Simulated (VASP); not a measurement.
# MgCu2 (Fd-3m) in VASP: relaxation of cell and atoms with r2SCAN

Aim: the relaxation of cell and atoms of MgCu2 with r2SCAN.

Program: VASP 6.6.1. These are calculated values, not measurements. Logs are shortened: lines on timing, memory, paths and dates and some standing lists are left out, and cuts for length are marked.

### 1 The cell of the first run

The structure is cubic, space group Fd-3m (No. 227). The conventional cell has a = 7.060 Å, b = 7.060 Å, c = 7.060 Å, α = 90.00°, β = 90.00°, γ = 90.00°. Within 3.9 Å of Mg (site symmetry -43m) lie 12 Cu at 2.93 Å and 4 Mg at 3.06 Å. Cu (site symmetry -3m) has 6 Cu at 2.50 Å and 6 Mg at 2.93 Å within 3.3 Å.

### 2 Relaxation of cell and atoms, r2SCAN

Input file POSCAR:

```
MgCu2
1.0
    0.0000000000      3.5299000000      3.5299000000
    3.5299000000      0.0000000000      3.5299000000
    3.5299000000      3.5299000000      0.0000000000
Mg Cu
2 4
Direct
    0.0000000000      0.0000000000      0.0000000000
    0.2500000000      0.2500000000      0.2500000000
    0.6250000000      0.6250000000      0.6250000000
    0.1250000000      0.6250000000      0.6250000000
    0.6250000000      0.6250000000      0.1250000000
    0.6250000000      0.1250000000      0.6250000000
```

Input file INCAR.step1:

```
PREC = Accurate ; ENCUT = 600
ISMEAR = 0 ; SIGMA = 0.1
LREAL = False ; LASPH = True
NELM = 100 ; GGA = PE
ALGO = Normal ; EDIFF = 1E-4
LWAVE = True ; LCHARG = False
```

Input file INCAR.step2:

```
PREC = Accurate ; ENCUT = 600
EDIFF = 1E-6 ; ISMEAR = 0
SIGMA = 0.1 ; LREAL = False
LASPH = True ; NELM = 100
ALGO = Normal ; ISIF = 3
LWAVE = False ; LCHARG = False
METAGGA = R2SCAN ; LMIXTAU = True
IBRION = 2 ; NSW = 100
EDIFFG = -0.002 ; ISTART = 1
```

Input file KPOINTS:

```
regular mesh
0
Gamma
  10 10 10
```

Potentials or basis: VASP PAW PBE potentials, release 64 (Mg, Cu).

Launch:

```sh
$ cat potpaw_PBE.64/Mg/POTCAR potpaw_PBE.64/Cu/POTCAR > POTCAR
$ cp INCAR.step1 INCAR
$ mpirun -np 1 vasp_std > vasp.out
$ cp INCAR.step2 INCAR
$ mpirun -np 1 vasp_std > vasp.out
```

OUTCAR:

```text
PREC = Accurate
   ENCUT = 600
   EDIFF = 1E-6
   ISMEAR = 0
   LREAL = False
   LASPH = True
   NELM = 100
   ISIF = 3
   METAGGA = R2SCAN
   IBRION = 2
   NSW = 100
   EDIFFG = -0.002
   ISTART = 1

 ion  position               nearest neighbor table
   1  0.000  0.000  0.000-   3 2.93   5 2.93   6 2.93   3 2.93   4 2.93   5 2.93   3 2.93   4 2.93
                             6 2.93   4 2.93   5 2.93   6 2.93   2 3.06   2 3.06   2 3.06   2 3.06
   2  0.250  0.250  0.250-   4 2.93   5 2.93   6 2.93   3 2.93   4 2.93   6 2.93   3 2.93   4 2.93
                             5 2.93   3 2.93   5 2.93   6 2.93   1 3.06   1 3.06   1 3.06   1 3.06
   3  0.625  0.625  0.625-   4 2.50   5 2.50   6 2.50   5 2.50   6 2.50   4 2.50   1 2.93   2 2.93
                             1 2.93   2 2.93   1 2.93   2 2.93
   4  0.125  0.625  0.625-   3 2.50   5 2.50   6 2.50   3 2.50   5 2.50   6 2.50   2 2.93   1 2.93
                             1 2.93   2 2.93   2 2.93   1 2.93
   5  0.625  0.625  0.125-   3 2.50   3 2.50   4 2.50   6 2.50   6 2.50   4 2.50   1 2.93   2 2.93
                             1 2.93   2 2.93   1 2.93   2 2.93
   6  0.625  0.125  0.625-   3 2.50   5 2.50   3 2.50   4 2.50   5 2.50   4 2.50   2 2.93   1 2.93
                             2 2.93   2 2.93   1 2.93   1 2.93

  LATTYP: Found a face centered cubic cell.
 ALAT       =     7.0598000000

  Lattice vectors:

 A1 = (   0.0000000000,   3.5299000000,   3.5299000000)
 A2 = (   3.5299000000,   0.0000000000,   3.5299000000)
 A3 = (   3.5299000000,   3.5299000000,   0.0000000000)

Analysis of symmetry for initial positions (statically):
=====================================================================
 Subroutine PRICEL returns:
 Original cell was already a primitive cell.

 Routine SETGRP: Setting up the symmetry group for a
 face centered cubic supercell.

 Subroutine GETGRP returns: Found 48 space group operations
 (whereof 24 operations were pure point group operations)
 out of a pool of 48 trial point group operations.

The static configuration has the point symmetry T_d .
 The point group associated with its full space group is O_h .

Analysis of symmetry for dynamics (positions and initial velocities):
=====================================================================
 Subroutine PRICEL returns:
 Original cell was already a primitive cell.

 Routine SETGRP: Setting up the symmetry group for a
 face centered cubic supercell.

 Subroutine GETGRP returns: Found 48 space group operations
 (whereof 24 operations were pure point group operations)
 out of a pool of 48 trial point group operations.

The dynamic configuration has the point symmetry T_d .
 The point group associated with its full space group is O_h .

 Subroutine INISYM returns: Found 48 space group operations
 (whereof 24 operations are pure point group operations),
 and found     1 'primitive' translations

----------------------------------------------------------------------------------------

                                     Primitive cell

  volume of cell :      87.9665

  direct lattice vectors                    reciprocal lattice vectors
     0.000000000  3.529900000  3.529900000    -0.141647072  0.141647072  0.141647072
     3.529900000  0.000000000  3.529900000     0.141647072 -0.141647072  0.141647072
     3.529900000  3.529900000  0.000000000     0.141647072  0.141647072 -0.141647072

  length of vectors
     4.992032454  4.992032454  4.992032454     0.245339926  0.245339926  0.245339926

  position of ions in fractional coordinates (direct lattice)
     0.000000000  0.000000000  0.000000000
     0.250000000  0.250000000  0.250000000
     0.625000000  0.625000000  0.625000000
     0.125000000  0.625000000  0.625000000
     0.625000000  0.625000000  0.125000000
     0.625000000  0.125000000  0.625000000

  ion indices of the primitive-cell ions
   primitive index   ion index
                 1           1
                 2           2
                 3           3
                 4           4
                 5           5
                 6           6

----------------------------------------------------------------------------------------

 KPOINTS: regular mesh

Automatic generation of k-mesh.
 Grid dimensions read from file:
 generate k-points for:   10   10   10

 Generating k-lattice:

  Cartesian coordinates                     Fractional coordinates (reciprocal lattice)
    -0.014164707  0.014164707  0.014164707     0.100000000  0.000000000  0.000000000
     0.014164707 -0.014164707  0.014164707     0.000000000  0.100000000  0.000000000
     0.014164707  0.014164707 -0.014164707     0.000000000  0.000000000  0.100000000

  Length of vectors
     0.024533993  0.024533993  0.024533993

  Shift w.r.t. Gamma in fractional coordinates (k-lattice)
     0.000000000  0.000000000  0.000000000

 Subroutine IBZKPT returns following result:
 ===========================================

 Found     47 irreducible k-points:

 Following reciprocal coordinates:
            Coordinates               Weight
  0.000000  0.000000  0.000000      1.000000
  0.100000  0.000000  0.000000      8.000000
  0.200000  0.000000  0.000000      8.000000
  0.300000  0.000000  0.000000      8.000000
  0.400000  0.000000  0.000000      8.000000
  0.500000  0.000000  0.000000      4.000000
[... 16 lines left out ...]
  0.300000  0.300000  0.000000      6.000000
  0.400000  0.300000  0.000000     24.000000
 [... further k-points ...]
   k-points           NKPTS =     47   k-points in BZ     NKDIM =     47   number of bands    NBANDS=     28
   number of dos      NEDOS =    301   number of ions     NIONS =      6
   total plane-waves  NPLWV =  64000
   dimension x,y,z NGX =    40 NGY =   40 NGZ =   40
   dimension x,y,z NGXF=    80 NGYF=   80 NGZF=   80
   ions per type =               2   4
   NGX,Y,Z   is equivalent  to a cutoff of  13.32, 13.32, 13.32 a.u.
   NGXF,Y,Z  is equivalent  to a cutoff of  26.64, 26.64, 26.64 a.u.
 SYSTEM =  unknown system
   PREC   = accura    normal or accurate (medium, high low for compatibility)
   ISTART =      1    job   : 0-new  1-cont  2-samecut
   ICHARG =      0    charge: 1-file 2-atom 10-const
   ISPIN  =      1    spin polarized calculation?
   LNONCOLLINEAR =      F non collinear calculations
   LSORBIT =      F    spin-orbit coupling
   LASPH  =      T    aspherical Exc in radial PAW
   ENCUT  =  600.0 eV  44.10 Ry    6.64 a.u.   9.97  9.97  9.97*2*pi/ulx,y,z
   NELM   =    100;   NELMIN=  2; NELMDL=  0     # of ELM steps
   EDIFF  = 0.1E-05   stopping-criterion for ELM
   LREAL  =      F    real-space projection
   EDIFFG = -.2E-02   stopping-criterion for IOM
   NSW    =    100    number of steps for IOM
   IBRION =      2    ionic relax: 0-MD 1-quasi-New 2-CG
   NFREE  =      1    steps in history (QN), initial steepest desc. (CG)
   ISIF   =      3    stress and relaxation
   ISYM   =      2    0-nonsym 1-usesym 2-fastsym
   POTIM  = 0.5000    time-step for ionic-motion
   TEBEG  =    0.0;   TEEND  =   0.0 temperature during run
   PSTRESS=    0.0 pullay stress
   NELECT =      48.0000    total number of electrons
   NUPDOWN=      -1.0000    fix difference up-down
   EMIN   =  10.00;   EMAX   =-10.00  energy-range for DOS
   EFERMI =   0.00;   METHOD = LEGACY
   ISMEAR =     0;   SIGMA  =   0.10  broadening in eV -4-tet -1-fermi 0-gaus
   EFERMI_NEDOS =   21; number of points for ismear=-14 and -15
   IALGO  =     38    algorithm
   IMIX   =      4    mixing-type and parameters
     AMIX     =   0.40;   BMIX     =  1.00
     AMIX_MAG =   1.60;   BMIX_MAG =  1.00
  volume/ion in A,a.u.               =      14.66        98.94
  Fermi-wavevector in a.u.,A,eV,Ry     =   1.337774  2.528027 24.349531  1.789640
  Thomas-Fermi vector in A             =   2.466297
   LORBIT       =      0    0 simple, 1 ext, 2 COOP (PROOUT), +10 PAW based schemes
   METAGGA = R2SCAN    functional components
   LHFCALC =     F    Hartree Fock is set to
   AEXX    =    0.0000 exact exchange contribution
   IVDW    =     0    specifies the selected vdW correction
   LEPSILON=     F    determine dielectric tensor
   LRPA    =     F    only Hartree local field effects (RPA)
 conjugate gradient relaxation of ions
 non-spin polarized calculation
 Gauss-broadening in eV      SIGMA  =   0.10
  energy-cutoff  :      600.00
  volume of cell :       87.97
 maximum number of plane-waves:      2954
   NGX = 19   NGY = 19   NGZ = 19

--------------------------------------- Ionic step        1  -------------------------------------------

 number of electron      48.0000017 magnetization

 Free energy of the ion-electron system (eV)
  ---------------------------------------------------
  ext. energy  EPLUGINS =         0.00000000
  ---------------------------------------------------
  free energy    TOTEN  =       -52.34877255 eV

  energy without entropy =      -52.33697558  energy(sigma->0) =      -52.34287406

------------------------ aborting loop because EDIFF is reached ----------------------------------------

  FORCE on cell =-STRESS in cart. coord.  units (eV):
  Direction    XX          YY          ZZ          XY          YZ          ZX
  --------------------------------------------------------------------------------------
  -------------------------------------------------------------------------------------
  Total       -2.1515610     -2.1515610     -2.1515610     -0.0000000     -0.0000000     -0.0000000
  in kB      -39.1874539    -39.1874539    -39.1874539     -0.0000000     -0.0000000     -0.0000000
  external PRESSURE =     -39.1874539 kB  Pullay stress =       0.0000000 kB
[... 101 lines left out ...]
  FREE ENERGIE OF THE ION-ELECTRON SYSTEM (eV)
  ---------------------------------------------------
  free  energy   TOTEN  =       -52.3944937012 eV

  energy  without entropy=      -52.3826681271  energy(sigma->0) =      -52.38858091

[... ionic steps 4 to 7 ...]

--------------------------------------- Ionic step        8  -------------------------------------------

 number of electron      47.9999949 magnetization

------------------------ aborting loop because EDIFF is reached ----------------------------------------
[... 75 lines left out ...]
--------------------------------------- Ionic step       10  -------------------------------------------

 number of electron      47.9999949 magnetization

 Free energy of the ion-electron system (eV)
  ---------------------------------------------------
  ext. energy  EPLUGINS =         0.00000000
  ---------------------------------------------------
  free energy    TOTEN  =       -52.39447506 eV

  energy without entropy =      -52.38265048  energy(sigma->0) =      -52.38856277

 E-fermi :   5.7085     XC(G=0): -12.0442

 val. band max:        5.7055621550   @ k =   0.3000   0.2000   0.1000
 cond. band min:       5.7100041608   @ k =   0.3000   0.0000   0.0000
 fundamental gap:      0.0044420059
 Fermi energy:         5.7084778616

 k-point     1 :       0.0000    0.0000    0.0000
  band No.  band energies     occupation
      1      -3.4242      2.00000
      2       0.4799      2.00000
      3       1.2486      2.00000
      4       1.2486      2.00000
      5       1.2486      2.00000
      6       1.5670      2.00000
[... 733 lines left out ...]
     27      10.5629      0.00000
     28      11.7444      0.00000

 [... further k-points ...]

------------------------ aborting loop because EDIFF is reached ----------------------------------------

  FORCE on cell =-STRESS in cart. coord.  units (eV):
  Direction    XX          YY          ZZ          XY          YZ          ZX
  --------------------------------------------------------------------------------------
  -------------------------------------------------------------------------------------
  Total        0.0091572      0.0091572      0.0091572      0.0000000     -0.0000000      0.0000000
  in kB        0.1740589      0.1740589      0.1740589      0.0000000     -0.0000000      0.0000000
  external PRESSURE =       0.1740589 kB  Pullay stress =       0.0000000 kB
[... 21 lines left out ...]
  FREE ENERGIE OF THE ION-ELECTRON SYSTEM (eV)
  ---------------------------------------------------
  free  energy   TOTEN  =       -52.3944750563 eV

  energy  without entropy=      -52.3826504777  energy(sigma->0) =      -52.38856277

 reached required accuracy - stopping structural energy minimisation
```

Run time: 58 min. Hardware: 1 thread of Intel Xeon 6975P-C (Granite Rapids), shared host; peak memory 0.36 GiB.

Results:

- Free energy: -52.3945 eV
- Relaxed volume: 14.05 Å³/atom
- Relaxed cell: a = 4.921 Å, b = 4.921 Å, c = 4.921 Å, α = 60.00°, β = 60.00°, γ = 60.00°
- Space group after relaxing (to 0.1 Å): Fd-3m (No. 227)
- Energy gained by relaxing: 7.6 meV/atom
- Ionic steps: 10
- Pressure after relaxing: 0.0 GPa
- Band gap on the k mesh: zero (bands 24 and 25 overlap by 0.92 eV)

The path:
```
step  energy change (eV)  largest force (eV/Å)  pressure (GPa)  volume (Å³)
   1              0.0000                0.0000           -3.92        87.97
   2             -0.0427                0.0000            1.11        83.48
   3             -0.0457                0.0000           -0.05        84.36
   4             -0.0457                0.0000           -0.06        84.29
   5             -0.0448                0.0000            0.66        83.88
   6             -0.0456                0.0000            0.16        84.22
   7             -0.0457                0.0000           -0.06        84.39
   8             -0.0457                0.0000           -0.07        84.35
   9             -0.0457                0.0000           -0.03        84.31
  10             -0.0457                0.0000            0.02        84.29
```

Final structure:
```
Mg Cu
1.0
     0.00000    3.48002    3.48002
     3.48002    0.00000    3.48002
     3.48002    3.48002    0.00000
Mg Cu
2 4
Direct
  0.00000 0.00000 0.00000
  0.25000 0.25000 0.25000
  0.62500 0.62500 0.62500
  0.12500 0.62500 0.62500
  0.62500 0.62500 0.12500
  0.62500 0.12500 0.62500
```

Caveat: the PAW data sets were made with another functional, which shifts forces and pressure a little.
